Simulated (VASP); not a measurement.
# LiZn15HO16 (a cell with a defect) in VASP: further runs

The runs below take LiZn15HO16 (a cell with a defect) through single point, with HSE06.

Program: VASP 6.6.1. These are calculated values, not measurements. Logs are shortened: lines on timing, memory, paths and dates and some standing lists are left out, and cuts for length are marked.

### 1 The cell of the first run

The cell holds a defect, 33 atoms: a = 6.559 Å, b = 6.559 Å, c = 10.587 Å, α = 90.00°, β = 90.00°, γ = 120.00°.

### 2 Single point, HSE06

POSCAR

```
LiZn15HO16
1.0
    6.5590399493     -0.0000000029      0.0000000000
   -3.2795199722      5.6802952220      0.0000000000
    0.0000000000      0.0000000000     10.5865020900
Zn O Li H
15 16 1 1
Direct
    0.1625552367      0.3248254981      0.2522052739
    0.3371976029      0.1683731200      0.0028321319
    0.1580933502      0.3156791098      0.7573289270
    0.3269069390      0.1631914797      0.4969706026
    0.1625531191      0.8373696797      0.2521442944
    0.3334937215      0.6664988534      0.0085657337
    0.1581441463      0.8417420607      0.7572844988
    0.6667184556      0.3331549038      0.2556880496
    0.8316083837      0.1683709802      0.0028638580
    0.6667963059      0.3330950265      0.7481297025
    0.8366929905      0.1631409426      0.4969951516
    0.6751220505      0.8373457879      0.2521951108
    0.8316405229      0.6627628589      0.0028435014
    0.6842396407      0.8417898231      0.7573594962
    0.8366852593      0.6729677816      0.4969705772
    0.3360901918      0.1678786068      0.1878864603
    0.1661279697      0.3318615091      0.4368651707
    0.3312553405      0.1653053181      0.6895214605
    0.1671406522      0.3338648712      0.9426871200
    0.3334211268      0.6665257438      0.1965678345
    0.1660677946      0.8338068149      0.4367879654
    0.3335248219      0.6663812778      0.7088862318
    0.1671777483      0.8328122005      0.9426625371
    0.8320461549      0.1678631751      0.1879221464
    0.6667749821      0.3330928062      0.4420825342
    0.8345491555      0.1653103504      0.6895387589
    0.6668012449      0.3331537872      0.9357564149
    0.8320343673      0.6637598021      0.1878939606
    0.6679858026      0.8337177573      0.4368510016
    0.8345788459      0.6686190005      0.6895184097
    0.6661543045      0.8328253138      0.9427157565
    0.3333535560      0.6664928667      0.4243891397
    0.3337221327      0.6662963353      0.6183652466
```

INCAR.step1

```
PREC = Accurate
ENCUT = 520
EDIFF = 1E-5
ISMEAR = -1
SIGMA = 0.01
LREAL = Auto
LASPH = True
NELM = 60
ALGO = Normal
ISIF = 2
LWAVE = True
LCHARG = False
NBANDS = 162
GGA = PE
LUSENCCL = False
```

INCAR.step2

```
PREC = Accurate
ENCUT = 520
EDIFF = 1E-7
ISMEAR = -1
SIGMA = 0.01
LREAL = Auto
LASPH = True
NELM = 60
ALGO = Normal
ISIF = 2
LWAVE = False
LCHARG = False
GGA = PE
LHFCALC = True
HFSCREEN = 0.2079
PRECFOCK = Fast
NBANDS = 162
ISTART = 1
LUSENCCL = False
```

KPOINTS

```
regular mesh
0
Gamma
  1 1 1
```

Potentials or basis: VASP PAW PBE potentials, release 64 (Zn, O, Li_sv, H).

Started as:

```bash
$ cat potpaw_PBE.64/Zn/POTCAR potpaw_PBE.64/O/POTCAR potpaw_PBE.64/Li_sv/POTCAR potpaw_PBE.64/H/POTCAR > POTCAR
$ cp INCAR.step1 INCAR
$ mpirun -np 1 vasp_gam > vasp.out
$ cp INCAR.step2 INCAR
$ mpirun -np 1 vasp_gam > vasp.out
```

OUTCAR:

```text
PREC = Accurate
   ENCUT = 520
   EDIFF = 1E-7
   ISMEAR = -1
   LREAL = Auto
   LASPH = True
   NELM = 60
   ISIF = 2
   GGA = PE
   LHFCALC = True
   HFSCREEN = 0.2079
   PRECFOCK = Fast
   ISTART = 1

 ion  position               nearest neighbor table
   1  0.163  0.325  0.252-  17 1.96  16 2.00  24 2.00  20 2.03  32 2.66
   2  0.337  0.168  0.003-  16 1.96  27 2.00  19 2.01  23 2.01
   3  0.158  0.316  0.757-  19 1.97  26 1.97  18 1.97  22 2.06
   4  0.327  0.163  0.497-  21 1.98  17 1.98  25 2.02  18 2.04
   5  0.163  0.837  0.252-  21 1.96  16 2.00  28 2.00  20 2.03  32 2.66
   6  0.333  0.666  0.009-  20 1.99  19 2.01  31 2.01  23 2.01
   7  0.158  0.842  0.757-  23 1.97  18 1.97  30 1.97  22 2.06
   8  0.667  0.333  0.256-  25 1.97  24 2.01  28 2.01  16 2.01
   9  0.832  0.168  0.003-  24 1.96  27 2.00  31 2.01  19 2.01
  10  0.667  0.333  0.748-  27 1.99  30 2.00  26 2.00  18 2.00
  11  0.837  0.163  0.497-  29 1.98  17 1.98  25 2.02  26 2.04
  12  0.675  0.837  0.252-  29 1.96  24 2.00  28 2.00  20 2.03  32 2.66
  13  0.832  0.663  0.003-  28 1.96  27 2.00  31 2.01  23 2.01
  14  0.684  0.842  0.757-  31 1.96  26 1.97  30 1.97  22 2.06
  15  0.837  0.673  0.497-  21 1.98  29 1.98  25 2.02  30 2.04
  16  0.336  0.168  0.188-   2 1.96   5 2.00   1 2.00   8 2.01
  17  0.166  0.332  0.437-  32 1.91   1 1.96   4 1.98  11 1.98
  18  0.331  0.165  0.690-   7 1.97   3 1.97  10 2.00   4 2.04
[... 11 lines left out ...]
  30  0.835  0.669  0.690-   7 1.97  14 1.97  10 2.00  15 2.04
  31  0.666  0.833  0.943-  14 1.96  13 2.01   9 2.01   6 2.01
  32  0.333  0.666  0.424-  21 1.91  29 1.91  17 1.91   1 2.66   5 2.66  12 2.66
  33  0.334  0.666  0.618-  22 0.96

  LATTYP: Found a hexagonal cell.
 ALAT       =     6.5590399493
 C/A-ratio  =     1.6140322626

  Lattice vectors:

 A1 = (   6.5590399493,  -0.0000000029,   0.0000000000)
 A2 = (  -3.2795199722,   5.6802952220,   0.0000000000)
 A3 = (   0.0000000000,   0.0000000000,  10.5865020900)

Analysis of symmetry for initial positions (statically):
=====================================================================
 Subroutine PRICEL returns:
 Original cell was already a primitive cell.

 Routine SETGRP: Setting up the symmetry group for a
 hexagonal supercell.

 Subroutine GETGRP returns: Found  1 space group operations
 (whereof  1 operations were pure point group operations)
 out of a pool of 24 trial point group operations.

[... 162 lines left out ...]
   PSTRESS=    0.0 pullay stress
   NELECT =     280.0000    total number of electrons
   NUPDOWN=      -1.0000    fix difference up-down
   EMIN   =  10.00;   EMAX   =-10.00  energy-range for DOS
   EFERMI =   0.00;   METHOD = LEGACY
   ISMEAR =    -1;   SIGMA  =   0.01  broadening in eV -4-tet -1-fermi 0-gaus
   EFERMI_NEDOS =   21; number of points for ismear=-14 and -15
   IALGO  =     38    algorithm
   IMIX   =      1    mixing-type and parameters
     AMIX     =   0.40;   BMIX     =  1.00
     AMIX_MAG =   1.60;   BMIX_MAG =  1.00
  volume/ion in A,a.u.               =      11.95        80.66
  Fermi-wavevector in a.u.,A,eV,Ry     =   1.460404  2.759763 29.018223  2.132779
  Thomas-Fermi vector in A             =   2.576857
   LORBIT       =      0    0 simple, 1 ext, 2 COOP (PROOUT), +10 PAW based schemes
   GGA     = PE    functional components
   LHFCALC =     T    Hartree Fock is set to
   PRECFOCK=fast      Normal, Fast or Accurate (Low or Medium for compatibility)
   ENCUT4O =  -1.0   cutoff for four orbital integrals eV
   NKREDX  =     1    reduce k-point grid by
   NKREDY  =     1    reduce k-point grid by
   NKREDZ  =     1    reduce k-point grid by
   AEXX    =    0.2500 exact exchange contribution
   HFSCREEN=    0.2079 screening length (either q_TF or 0.3 A-1)
   HFSCREENC=   0.2079 screening length for correlation (either q_TF or 0.3 A-1)
   ENCUTFOCK=  -1.0 apply spherical cutoff to Coloumb kernel
   IVDW    =     0    specifies the selected vdW correction
   LEPSILON=     F    determine dielectric tensor
   LRPA    =     F    only Hartree local field effects (RPA)
 non-spin polarized calculation
  energy-cutoff  :      520.00
  volume of cell :      394.42
 maximum number of plane-waves:      5306
 NGX is ok and might be reduce to    50
  NGX = 28; NGY = 28; NGZ = 42

 number of electron     280.0000032 magnetization

 Free energy of the ion-electron system (eV)
  ---------------------------------------------------
  ext. energy  EPLUGINS =         0.00000000
  ---------------------------------------------------
  free energy    TOTEN  =      -183.49733445 eV

  energy without entropy =     -183.49733445  energy(sigma->0) =     -183.49733445

 E-fermi :   0.1712     XC(G=0):  -8.6282

 val. band max:       -0.2064802253   @ k =   0.0000   0.0000   0.0000
 cond. band min:       2.3200152484   @ k =   0.0000   0.0000   0.0000
 fundamental gap:      2.5264954737
 Fermi energy:         0.1711810440

 k-point     1 :       0.0000    0.0000    0.0000
  band No.  band energies     occupation
      1     -45.8263      2.00000
      2     -21.5901      2.00000
      3     -19.3875      2.00000
      4     -19.0824      2.00000
      5     -18.9510      2.00000
      6     -18.8386      2.00000
[... 144 lines left out ...]
    151       7.5404      0.00000
    152       7.5409      0.00000
 [bands above 152 left out]

------------------------ aborting loop because EDIFF is reached ----------------------------------------

  FORCE on cell =-STRESS in cart. coord.  units (eV):
  Direction    XX          YY          ZZ          XY          YZ          ZX
  --------------------------------------------------------------------------------------
  -------------------------------------------------------------------------------------
  Total       -0.2781430     -0.2804271     -7.7417737     -0.0072110     -0.0031519      0.0051912
  in kB       -1.1298350     -1.1391134    -31.4475912     -0.0292918     -0.0128031      0.0210869
  external PRESSURE =     -11.2388465 kB  Pullay stress =       0.0000000 kB

 VOLUME and BASIS-vectors are now :
 -----------------------------------------------------------------------------
  energy-cutoff  :      520.00
  volume of cell :      394.42
      direct lattice vectors                 reciprocal lattice vectors
     6.559039949 -0.000000003  0.000000000     0.152461337  0.088023594 -0.000000000
    -3.279519972  5.680295222  0.000000000     0.000000000  0.176047188 -0.000000000
     0.000000000  0.000000000 10.586502090    -0.000000000 -0.000000000  0.094459907

 POSITION                                       TOTAL-FORCE (eV/Angst)
 -----------------------------------------------------------------------------------
      0.00093      1.84510      2.66997         0.000424      0.004125     -0.011717
      1.65951      0.95641      0.02998        -0.000690     -0.001128     -0.008829
      0.00166      1.79315      8.01746        -0.000181      0.009865     -0.000070
      1.60901      0.92698      5.26118         0.005176      0.003374      0.013697
     -1.67998      4.75651      2.66933         0.003465     -0.002037     -0.010883
      0.00160      3.78591      0.09068        -0.000768      0.000198      0.000100
[... 25 lines left out ...]
      0.00070      3.78588      4.49280         0.000170      0.000146      0.014296
      0.00376      3.78476      6.54632        -0.000300      0.000178     -0.183530
 -----------------------------------------------------------------------------------
    total drift:                                0.002448     -0.001808      0.004610

  FREE ENERGIE OF THE ION-ELECTRON SYSTEM (eV)
  ---------------------------------------------------
  free  energy   TOTEN  =      -183.4973344476 eV

  energy  without entropy=     -183.4973344476  energy(sigma->0) =     -183.49733445
```

OUTCAR.step1:

```text
PREC = Accurate
   ENCUT = 520
   EDIFF = 1E-5
   ISMEAR = -1
   LREAL = Auto
[... 450 lines left out ...]
     -1.67998      4.75651      2.66933        -0.027384      0.015869     -0.018955
      0.00160      3.78591      0.09068        -0.000737      0.000208      0.038620
[... 25 lines left out ...]
      0.00070      3.78588      4.49280         0.000183     -0.000110     -0.022446
      0.00376      3.78476      6.54632         0.000607     -0.000042     -0.718681
 -----------------------------------------------------------------------------------
    total drift:                                0.002431     -0.002349     -0.018875

  FREE ENERGIE OF THE ION-ELECTRON SYSTEM (eV)
  ---------------------------------------------------
  free  energy   TOTEN  =      -142.4277057163 eV

  energy  without entropy=     -142.4277057163  energy(sigma->0) =     -142.42770572
```

OSZICAR.step1:

```text
N       E                     dE             d eps       ncg     rms          rms(c)
DAV:   1     0.511322230226E+04    0.51132E+04   -0.13533E+05   348   0.282E+03
DAV:   2     0.118994803771E+04   -0.39233E+04   -0.37519E+04   324   0.826E+02
DAV:   3     0.495296162578E+01   -0.11850E+04   -0.11144E+04   348   0.319E+02
DAV:   4    -0.165011992489E+03   -0.16996E+03   -0.16758E+03   366   0.129E+02
DAV:   5    -0.172521942064E+03   -0.75099E+01   -0.74384E+01   400   0.265E+01    0.409E+01
DAV:   6    -0.140080463232E+03    0.32441E+02   -0.12678E+02   536   0.824E+01    0.237E+01
DAV:   7    -0.143052909131E+03   -0.29724E+01   -0.39414E+01   352   0.215E+01    0.156E+01
DAV:   8    -0.143700300081E+03   -0.64739E+00   -0.17234E+01   494   0.209E+01    0.758E+00
DAV:   9    -0.142367248288E+03    0.13331E+01   -0.50965E+00   560   0.158E+01    0.193E+00
DAV:  10    -0.142425923830E+03   -0.58676E-01   -0.14529E+00   344   0.350E+00    0.580E-01
DAV:  11    -0.142427981470E+03   -0.20576E-02   -0.39898E-02   376   0.108E+00    0.467E-01
DAV:  12    -0.142427348025E+03    0.63344E-03   -0.14540E-02   496   0.887E-01    0.240E-01
DAV:  13    -0.142427226512E+03    0.12151E-03   -0.54671E-03   416   0.562E-01    0.123E-01
DAV:  14    -0.142427601165E+03   -0.37465E-03   -0.36181E-03   424   0.342E-01    0.724E-02
DAV:  15    -0.142427696982E+03   -0.95818E-04   -0.12989E-03   392   0.180E-01    0.603E-02
DAV:  16    -0.142427701727E+03   -0.47445E-05   -0.30860E-04   464   0.132E-01    0.352E-02
DAV:  17    -0.142427704658E+03   -0.29315E-05   -0.10803E-04   376   0.130E-01    0.232E-02
DAV:  18    -0.142427705716E+03   -0.10579E-05   -0.98321E-05   344   0.583E-02
   1 F= -.14242771E+03 E0= -.14242771E+03  d E =-.270896E-12
```

Run time: 7.9 min. Hardware: 1 × NVIDIA H100 80GB with 1 thread of AMD EPYC 7R13 (Zen 3), shared host; peak memory 1.4 GiB.

Results:

```
Free energy            : -183.4973 eV
Largest force          : 0.184 eV/Å
Band gap on the k mesh : 2.53 eV
```

Forces in eV/Å, atoms in the order of the input:
```
Zn   0.000  0.004 -0.012
Zn  -0.001 -0.001 -0.009
Zn   0.000  0.010  0.000
Zn   0.005  0.003  0.014
Zn   0.003 -0.002 -0.011
Zn  -0.001  0.000  0.000
Zn   0.009 -0.005  0.000
Zn   0.000  0.000  0.005
Zn   0.000  0.000 -0.009
Zn  -0.001  0.000 -0.008
Zn  -0.006  0.004  0.013
Zn  -0.004 -0.002 -0.012
Zn   0.000  0.000 -0.009
Zn  -0.009 -0.005  0.000
Zn   0.000 -0.006  0.013
O    0.011  0.006  0.005
O    0.000  0.067  0.033
O    0.019  0.010 -0.028
O    0.001  0.005  0.008
O    0.000  0.000 -0.001
O    0.057 -0.033  0.035
O    0.000  0.001  0.125
O    0.004 -0.003  0.010
O   -0.009  0.005  0.004
O   -0.001  0.000  0.021
O   -0.017  0.010 -0.027
O    0.001  0.000 -0.012
O    0.000 -0.011  0.005
O   -0.058 -0.034  0.035
O    0.001 -0.021 -0.028
O   -0.005 -0.004  0.008
Li   0.000  0.000  0.014
H    0.000  0.000 -0.184
```

Caveat: the k points lie up to 1.11 Å⁻¹ apart, too coarse for converged energies, forces and pressures; the cutoff is under 1.25 times the usual one of these potentials, so pressure, stress and relaxed cells hold a basis-set (Pulay) error; the PAW data sets were made with another functional, which shifts forces and pressure a little.

(Continued in part 2 of 2.)
